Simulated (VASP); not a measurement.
# Li (Im-3m) in VASP: settings compared

The runs below take Li through single point, with LDA, PBE, PBEsol.

Program: VASP 6.6.1. These are calculated values, not measurements. Logs are shortened: lines on timing, memory, paths and dates and some standing lists are left out, and cuts for length are marked.

### 1 The structure

It takes space group Im-3m (No. 229, cubic). The conventional cell has a = 3.363 Å, b = 3.363 Å, c = 3.363 Å, α = 90.00°, β = 90.00°, γ = 90.00°. Li (site symmetry m-3m) is surrounded by 8 Li at 2.91 Å.

### 2 Single point, LDA

Input file INCAR:

```
SYSTEM = Li
PREC     = Accurate       ! precision mode
ENCUT    = 520            ! plane-wave cutoff, eV
EDIFF    = 1E-7           ! SCF threshold, eV
ISMEAR   = -1             ! smearing method
SIGMA    = 0.05           ! smearing width, eV
LREAL    = .FALSE.        ! projectors in reciprocal space
LASPH    = .TRUE.         ! aspherical terms in the spheres
NELM     = 80             ! most SCF steps
ALGO     = Normal         ! electronic algorithm
ISIF     = 2              ! what is computed and relaxed
LWAVE    = .FALSE.        ! write WAVECAR
LCHARG   = .FALSE.        ! write CHGCAR
NBANDS   = 8              ! bands
```

Input file KPOINTS:

```
Automatic mesh
0
G
  11 11 11
  0 0 0
```

Input file POSCAR:

```
Li
1.0
   -1.6814593585      1.6814593585      1.6814593585
    1.6814593585     -1.6814593585      1.6814593585
    1.6814593585      1.6814593585     -1.6814593585
Li
1
Direct
    0.0000000000      0.0000000000      0.0000000000
```

Potentials or basis: VASP PAW LDA potentials, release 64 (Li_sv).

On the command line:

```console
$ cat potpaw_LDA.64/Li_sv/POTCAR > POTCAR
$ mpirun -np 1 vasp_std > vasp.out
```

OUTCAR:

```text
SYSTEM = Li
   PREC = Accurate
   ENCUT = 520
   EDIFF = 1E-7
   ISMEAR = -1
   LREAL = .FALSE.
   LASPH = .TRUE.
   NELM = 80
   ISIF = 2

 ion  position               nearest neighbor table
   1  0.000  0.000  0.000-

  LATTYP: Found a body centered cubic cell.
 ALAT       =     3.3629187170

  Lattice vectors:

 A1 = (  -1.6814593585,   1.6814593585,   1.6814593585)
 A2 = (   1.6814593585,  -1.6814593585,   1.6814593585)
 A3 = (   1.6814593585,   1.6814593585,  -1.6814593585)

Analysis of symmetry for initial positions (statically):
=====================================================================
 Subroutine PRICEL returns:
 Original cell was already a primitive cell.

 Routine SETGRP: Setting up the symmetry group for a
 body centered cubic supercell.

 Subroutine GETGRP returns: Found 48 space group operations
 (whereof 48 operations were pure point group operations)
 out of a pool of 48 trial point group operations.

The static configuration has the point symmetry O_h .

Analysis of symmetry for dynamics (positions and initial velocities):
=====================================================================
 Subroutine PRICEL returns:
 Original cell was already a primitive cell.

 Routine SETGRP: Setting up the symmetry group for a
 body centered cubic supercell.

 Subroutine GETGRP returns: Found 48 space group operations
 (whereof 48 operations were pure point group operations)
 out of a pool of 48 trial point group operations.

The dynamic configuration has the point symmetry O_h .

 Subroutine INISYM returns: Found 48 space group operations
 (whereof 48 operations are pure point group operations),
 and found     1 'primitive' translations

----------------------------------------------------------------------------------------

                                     Primitive cell

  volume of cell :      19.0160

  direct lattice vectors                    reciprocal lattice vectors
    -1.681459358  1.681459358  1.681459358     0.000000000  0.297360741  0.297360741
     1.681459358 -1.681459358  1.681459358     0.297360741  0.000000000  0.297360741
     1.681459358  1.681459358 -1.681459358     0.297360741  0.297360741  0.000000000

  length of vectors
     2.912373040  2.912373040  2.912373040     0.420531592  0.420531592  0.420531592

  position of ions in fractional coordinates (direct lattice)
     0.000000000  0.000000000  0.000000000

  ion indices of the primitive-cell ions
   primitive index   ion index
                 1           1

----------------------------------------------------------------------------------------

 KPOINTS: Automatic mesh

Automatic generation of k-mesh.
 Grid dimensions read from file:
 generate k-points for:   11   11   11

 Generating k-lattice:

  Cartesian coordinates                     Fractional coordinates (reciprocal lattice)
     0.000000000  0.027032795  0.027032795     0.090909091  0.000000000  0.000000000
     0.027032795  0.000000000  0.027032795     0.000000000  0.090909091  0.000000000
     0.027032795  0.027032795  0.000000000     0.000000000  0.000000000  0.090909091

  Length of vectors
     0.038230145  0.038230145  0.038230145

  Shift w.r.t. Gamma in fractional coordinates (k-lattice)
     0.000000000  0.000000000  0.000000000

 Subroutine IBZKPT returns following result:
 ===========================================

 Found     56 irreducible k-points:

 Following reciprocal coordinates:
            Coordinates               Weight
  0.000000  0.000000  0.000000      1.000000
  0.090909  0.000000  0.000000     12.000000
  0.181818  0.000000  0.000000     12.000000
  0.272727  0.000000  0.000000     12.000000
  0.363636  0.000000  0.000000     12.000000
  0.454545  0.000000  0.000000     12.000000
[... 16 lines left out ...]
  0.272727  0.181818  0.090909     48.000000
  0.363636  0.181818  0.090909     24.000000
 [... further k-points ...]
   k-points           NKPTS =     56   k-points in BZ     NKDIM =     56   number of bands    NBANDS=      8
   number of dos      NEDOS =    301   number of ions     NIONS =      1
   total plane-waves  NPLWV =  13824
   dimension x,y,z NGX =    24 NGY =   24 NGZ =   24
   dimension x,y,z NGXF=    48 NGYF=   48 NGZF=   48
   ions per type =               1
   NGX,Y,Z   is equivalent  to a cutoff of  13.70, 13.70, 13.70 a.u.
   NGXF,Y,Z  is equivalent  to a cutoff of  27.40, 27.40, 27.40 a.u.
 SYSTEM =  Li
   PREC   = accura    normal or accurate (medium, high low for compatibility)
   ISTART =      0    job   : 0-new  1-cont  2-samecut
   ICHARG =      2    charge: 1-file 2-atom 10-const
   ISPIN  =      1    spin polarized calculation?
   LNONCOLLINEAR =      F non collinear calculations
   LSORBIT =      F    spin-orbit coupling
   LASPH  =      T    aspherical Exc in radial PAW
   ENCUT  =  520.0 eV  38.22 Ry    6.18 a.u.   5.42  5.42  5.42*2*pi/ulx,y,z
   NELM   =     80;   NELMIN=  2; NELMDL= -5     # of ELM steps
   EDIFF  = 0.1E-06   stopping-criterion for ELM
   LREAL  =      F    real-space projection
   EDIFFG = 0.1E-05   stopping-criterion for IOM
   NSW    =      0    number of steps for IOM
   IBRION =     -1    ionic relax: 0-MD 1-quasi-New 2-CG
   NFREE  =      0    steps in history (QN), initial steepest desc. (CG)
   ISIF   =      2    stress and relaxation
   ISYM   =      2    0-nonsym 1-usesym 2-fastsym
   POTIM  = 0.5000    time-step for ionic-motion
   TEBEG  =    0.0;   TEEND  =   0.0 temperature during run
   PSTRESS=    0.0 pullay stress
   NELECT =       3.0000    total number of electrons
   NUPDOWN=      -1.0000    fix difference up-down
   EMIN   =  10.00;   EMAX   =-10.00  energy-range for DOS
   EFERMI =   0.00;   METHOD = LEGACY
   ISMEAR =    -1;   SIGMA  =   0.05  broadening in eV -4-tet -1-fermi 0-gaus
   EFERMI_NEDOS =   21; number of points for ismear=-14 and -15
   IALGO  =     38    algorithm
   IMIX   =      4    mixing-type and parameters
     AMIX     =   0.40;   BMIX     =  1.00
     AMIX_MAG =   1.60;   BMIX_MAG =  1.00
  volume/ion in A,a.u.               =      19.02       128.33
  Fermi-wavevector in a.u.,A,eV,Ry     =   0.884590  1.671633 10.646561  0.782500
  Thomas-Fermi vector in A             =   2.005511
   LORBIT       =      0    0 simple, 1 ext, 2 COOP (PROOUT), +10 PAW based schemes
   GGA     = CA    functional components
   LHFCALC =     F    Hartree Fock is set to
   AEXX    =    0.0000 exact exchange contribution
   IVDW    =     0    specifies the selected vdW correction
   LEPSILON=     F    determine dielectric tensor
   LRPA    =     F    only Hartree local field effects (RPA)
 non-spin polarized calculation
  energy-cutoff  :      520.00
  volume of cell :       19.02
 maximum number of plane-waves:       531
 NGX is ok and might be reduce to    24
   NGX = 11   NGY = 11   NGZ = 11

 number of electron       3.0000006 magnetization

 Free energy of the ion-electron system (eV)
  ---------------------------------------------------
  ext. energy  EPLUGINS =         0.00000000
  ---------------------------------------------------
  free energy    TOTEN  =        -2.04982130 eV

  energy without entropy =       -2.04596118  energy(sigma->0) =       -2.04789124

 E-fermi :   0.8064     XC(G=0):  -7.3071

 val. band max:        0.7731815964   @ k =  -0.3636   0.4545   0.0909
 cond. band min:       0.9765301213   @ k =  -0.4545   0.4545   0.0909
 fundamental gap:      0.2033485249
 Fermi energy:         0.8063612751

 k-point     1 :       0.0000    0.0000    0.0000
  band No.  band energies     occupation
      1     -44.7413      2.00000
      2      -2.7872      2.00000
      3      15.7977      0.00000
      4      15.7977      0.00000
      5      15.7977      0.00000
      6      20.9585      0.00000
      7      20.9585      0.00000
      8      20.9585      0.00000

 k-point     2 :       0.0909    0.0000    0.0000
  band No.  band energies     occupation
      1     -44.7390      2.00000
      2      -2.6302      2.00000
      3      14.7459      0.00000
      4      15.0712      0.00000
      5      15.5301      0.00000
      6      19.1801      0.00000
      7      19.3799      0.00000
      8      21.0145      0.00000

 k-point     3 :       0.1818    0.0000    0.0000
  band No.  band energies     occupation
      1     -44.7331      2.00000
      2      -2.1590      2.00000
      3      12.0576      0.00000
      4      13.7933      0.00000
      5      14.8359      0.00000
      6      17.6734      0.00000
      7      18.2975      0.00000
      8      20.8563      0.00000

 k-point     4 :       0.2727    0.0000    0.0000
  band No.  band energies     occupation
      1     -44.7253      2.00000
      2      -1.3761      2.00000
      3       9.1146      0.00000
      4      12.6717      0.00000
      5      14.0333      0.00000
      6      16.3714      0.00000
      7      18.2247      0.00000
      8      21.5081      0.00000

 k-point     5 :       0.3636    0.0000    0.0000
  band No.  band energies     occupation
      1     -44.7182      2.00000
      2      -0.3179      2.00000
      3       6.5131      0.00000
      4      11.8853      0.00000
      5      13.3970      0.00000
      6      15.4995      0.00000
      7      18.4538      0.00000
      8      22.6965      0.00000
[... 177 lines left out ...]
 k-point    22 :       0.1818    0.1818    0.0909
  band No.  band energies     occupation
      1     -44.7176      2.00000
      2      -0.1105      2.00000
      3       7.5907      0.00000
      4       8.9029      0.00000
      5      11.0506      0.00000
      6      20.5049      0.00000
      7      20.6932      0.00000
      8      23.9160      0.00000

 k-point    23 :       0.2727    0.1818    0.0909
  band No.  band energies     occupation
      1     -44.7134      2.00000
      2       1.1077      0.00482
      3       5.4956      0.00000
      4       8.0538      0.00000
      5      10.6693      0.00000
      6      20.9874      0.00000
      7      21.5586      0.00000
      8      24.8628      0.00000

 k-point    24 :       0.3636    0.1818    0.0909
  band No.  band energies     occupation
      1     -44.7119      2.00000
      2       2.0275      0.00000
      3       4.2276      0.00000
      4       7.8162      0.00000
      5      10.5429      0.00000
      6      21.0551      0.00000
      7      22.0071      0.00000
      8      25.5714      0.00000

 [... further k-points ...]

------------------------ aborting loop because EDIFF is reached ----------------------------------------

  FORCE on cell =-STRESS in cart. coord.  units (eV):
  Direction    XX          YY          ZZ          XY          YZ          ZX
  --------------------------------------------------------------------------------------
  -------------------------------------------------------------------------------------
  Total       -0.0157069     -0.0157069     -0.0157069      0.0000000      0.0000000     -0.0000000
  in kB       -1.3233714     -1.3233714     -1.3233714      0.0000000      0.0000000     -0.0000000
  external PRESSURE =      -1.3233714 kB  Pullay stress =       0.0000000 kB

 VOLUME and BASIS-vectors are now :
 -----------------------------------------------------------------------------
  energy-cutoff  :      520.00
  volume of cell :       19.02
      direct lattice vectors                 reciprocal lattice vectors
    -1.681459358  1.681459358  1.681459358     0.000000000  0.297360741  0.297360741
     1.681459358 -1.681459358  1.681459358     0.297360741  0.000000000  0.297360741
     1.681459358  1.681459358 -1.681459358     0.297360741  0.297360741  0.000000000

 POSITION                                       TOTAL-FORCE (eV/Angst)
 -----------------------------------------------------------------------------------
      0.00000      0.00000      0.00000        -0.000000      0.000000      0.000000
 -----------------------------------------------------------------------------------
    total drift:                                0.000000      0.000000     -0.000000

  FREE ENERGIE OF THE ION-ELECTRON SYSTEM (eV)
  ---------------------------------------------------
  free  energy   TOTEN  =        -2.0498212999 eV

  energy  without entropy=       -2.0459611822  energy(sigma->0) =       -2.04789124
```

It took 3.5 s on 1 thread of Intel Xeon Platinum 8488C (Sapphire Rapids), shared host; peak memory 0.12 GiB.

Results:

| Item | Value |
| --- | --- |
| Free energy | -2.0498 eV |
| Band gap on the k mesh | none (metal or under the smearing width) |

Levels at points of the mesh, in eV from the Fermi level:
```csv
k point,band 1,band 2,band 3,band 4,band 5,band 6
"(0.00, 0.00, 0.00)",-45.55,-3.59,14.99,14.99,14.99,20.15
```

Caveat: the cutoff is under 1.25 times the usual one of these potentials, so pressure, stress and relaxed cells hold a basis-set (Pulay) error.

### 3 Single point, PBE

This run uses another cell than the first one, of 20.17 Å³/atom, 1.061 times its volume.

Input file INCAR:

```
  PREC = Accurate
  ENCUT = 520
  EDIFF = 1E-7
  ISMEAR = -1
  SIGMA = 0.05
  LREAL = False
  LASPH = True
  NELM = 60
  ALGO = Fast
  ISIF = 2
  LWAVE = False
  LCHARG = False
  GGA = PE
  NBANDS = 8
```

Input file KPOINTS:

```
Automatic mesh
0
Gamma
  11 11 11
```

Input file POSCAR:

```
Li
1.0
   -1.7149321363      1.7149321363      1.7149321363
    1.7149321363     -1.7149321363      1.7149321363
    1.7149321363      1.7149321363     -1.7149321363
Li
1
Direct
    0.0000000000      0.0000000000      0.0000000000
```

Potentials or basis: VASP PAW PBE potentials, release 64 (Li_sv).

On the command line:

```console
$ cat potpaw_PBE.64/Li_sv/POTCAR > POTCAR
$ mpirun -np 1 vasp_std > vasp.out
```

It took 7.1 s on 1 thread of Intel Xeon Platinum 8488C (Sapphire Rapids), shared host; peak memory 0.13 GiB.

Results (log left out):

* Free energy: -1.9098 eV
* Band gap on the k mesh: none (metal or under the smearing width)

Levels at points of the mesh, in eV from the Fermi level:
| k point | band 1 | band 2 | band 3 | band 4 | band 5 |
| --- | --- | --- | --- | --- | --- |
| (0.00, 0.00, 0.00) | -46.54 | -3.58 | 14.64 | 14.64 | 14.64 |

Caveat: the cutoff is under 1.25 times the usual one of these potentials, so pressure, stress and relaxed cells hold a basis-set (Pulay) error.

### 4 Single point, PBEsol

This run uses another cell than the first one, of 20.16 Å³/atom, 1.060 times its volume.

Input file INCAR:

```
SYSTEM = Li
  PREC = Accurate
  ENCUT = 520
  EDIFF = 1E-6
  ISMEAR = -1
  SIGMA = 0.05
  LREAL = .FALSE.
  LASPH = .TRUE.
  NELM = 60
  ALGO = Normal
  ISIF = 2
  LWAVE = .FALSE.
  LCHARG = .TRUE.
  GGA = PS
  LELF = .TRUE.
  LVHAR = .TRUE.
  NBANDS = 8
```

Input file KPOINTS:

```
Automatic mesh
0
G
  11 11 11
  0 0 0
```

Input file POSCAR:

```
Li
1.0
   -1.7143980256      1.7143980256      1.7143980256
    1.7143980256     -1.7143980256      1.7143980256
    1.7143980256      1.7143980256     -1.7143980256
Li
1
Direct
    0.0000000000      0.0000000000      0.0000000000
```

On the command line:

```console
$ cat potpaw_PBE.64/Li_sv/POTCAR > POTCAR
$ mpirun -np 1 vasp_std > vasp.out
```

Run time: 3.9 s. Hardware: 1 thread of Intel Xeon Platinum 8488C (Sapphire Rapids), shared host; peak memory 0.13 GiB.

Results (log left out):

| Item | Value |
| --- | --- |
| Free energy | -1.9710 eV |
| Band gap on the k mesh | none (metal or under the smearing width) |

Levels at points of the mesh, in eV from the Fermi level:
```
           k point  band 1  band 2  band 3  band 4  band 5  band 6
(0.00, 0.00, 0.00)  -45.92   -3.58   14.67   14.67   14.67   19.41
```

Caveat: the cutoff is under 1.25 times the usual one of these potentials, so pressure, stress and relaxed cells hold a basis-set (Pulay) error; the PAW data sets were made with another functional, which shifts forces and pressure a little.

### 5 Summary

```csv
level,potentials or basis,cell,gap on the mesh (eV)
LDA,"VASP PAW LDA potentials, release 64 (Li_sv)","Im-3m, 19.02 Å³/atom",none
PBE,"VASP PAW PBE potentials, release 64 (Li_sv)","Im-3m, 20.17 Å³/atom",none
PBEsol,"VASP PAW PBE potentials, release 64 (Li_sv)","Im-3m, 20.16 Å³/atom",none
```

Alike in all rows: task single point; no spin polarisation; k mesh 11 × 11 × 11; cutoff (eV) 520; smearing fermi-dirac 0.05 eV.

Caveats: the cutoff is under 1.25 times the usual one of these potentials, so pressure, stress and relaxed cells hold a basis-set (Pulay) error; the PAW data sets were made with another functional, which shifts forces and pressure a little (some runs).

Absolute energies hang on the potentials; compare differences alone.
